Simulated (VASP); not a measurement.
HfTeSe: band structure with PBEsol

The system is HfTeSe.

```
Hf Te Se
1.0
     3.88401    0.00000    0.00000
    -1.94201    3.36365    0.00000
     0.00000    0.00000    6.76958
Hf Te Se
1 1 1
Direct
  0.00000 0.00000 0.98177
  0.66667 0.33333 0.25072
  0.33333 0.66667 0.76752
```

The cell comes from a database or a generator and needn't be the stable form of this composition.

| Property | Result |
| --- | --- |
| Program | VASP 6.6.1 |
| Task | band structure |
| Functional | PBEsol |
| Potentials or basis | VASP PAW PBE potentials, release 64 (Hf_pv, Te, Se) |
| Cutoff | 520 eV |
| k mesh | 6 × 6 × 3 |
| Occupations | fermi-dirac, width 0.05 eV |
| Spin | no spin polarisation |
| Further INCAR settings | ALGO = Normal; EDIFF = 1e-07 |

| Quantity | Value |
| --- | --- |
| Pressure | -2.0 GPa |
| Largest force | 0.129 eV/Å |
| Band gap along the path | none (metal or under the smearing width) |

Forces on the atoms (eV/Å):
```
Hf   0.000  0.000 -0.129
Te   0.000  0.000  0.072
Se   0.000  0.000  0.056
```

Stress tensor (GPa, compression positive):
```
-2.65  0.00  0.00
 0.00 -2.65  0.00
 0.00  0.00 -0.61
```

Levels at the corners of the path, in eV from the Fermi level:
```csv
point,band 8,band 9,band 10,band 11,band 12,band 13,band 14,band 15
Γ,-3.02,-0.73,0.08,0.08,0.80,0.80,1.13,3.19
M,-3.09,-2.95,-2.40,-1.39,0.10,2.38,2.38,3.70
M,-3.09,-2.95,-2.40,-1.39,0.10,2.38,2.38,3.70
K,-3.79,-2.86,-2.54,-2.40,1.37,2.04,2.43,3.46
K,-3.79,-2.86,-2.54,-2.40,1.37,2.04,2.43,3.46
Γ,-3.02,-0.73,0.08,0.08,0.80,0.80,1.13,3.19
Γ,-3.02,-0.73,0.08,0.08,0.80,0.80,1.13,3.19
A,-3.00,-2.46,-0.02,-0.02,0.79,0.79,1.44,4.22
A,-3.00,-2.46,-0.02,-0.02,0.79,0.79,1.44,4.22
L,-3.01,-2.92,-1.64,-1.25,-0.04,2.38,2.39,3.66
L,-3.01,-2.92,-1.64,-1.25,-0.04,2.38,2.39,3.66
H,-4.06,-2.92,-2.39,-2.23,1.43,1.79,1.88,4.01
H,-4.06,-2.92,-2.39,-2.23,1.43,1.79,1.88,4.01
A,-3.00,-2.46,-0.02,-0.02,0.79,0.79,1.44,4.22
L,-3.01,-2.92,-1.64,-1.25,-0.04,2.38,2.39,3.66
M,-3.09,-2.95,-2.40,-1.39,0.10,2.38,2.38,3.70
K,-3.79,-2.86,-2.54,-2.40,1.37,2.04,2.43,3.46
H,-4.06,-2.92,-2.39,-2.23,1.43,1.79,1.88,4.01
```

It took 84 s on 1 thread of Intel(R) Xeon(R) Platinum 8375C CPU @ 2.90GHz (Ice Lake), with other jobs on the host, peak memory 0.23 GiB.

Caveat: the PAW data sets were made with another functional, which shifts forces and pressure a little; spin-orbit coupling is left out, which moves the levels of the heavy elements; this functional lacks dispersion, which binds the layers, so the pressure and a relaxed spacing across them are unreliable.
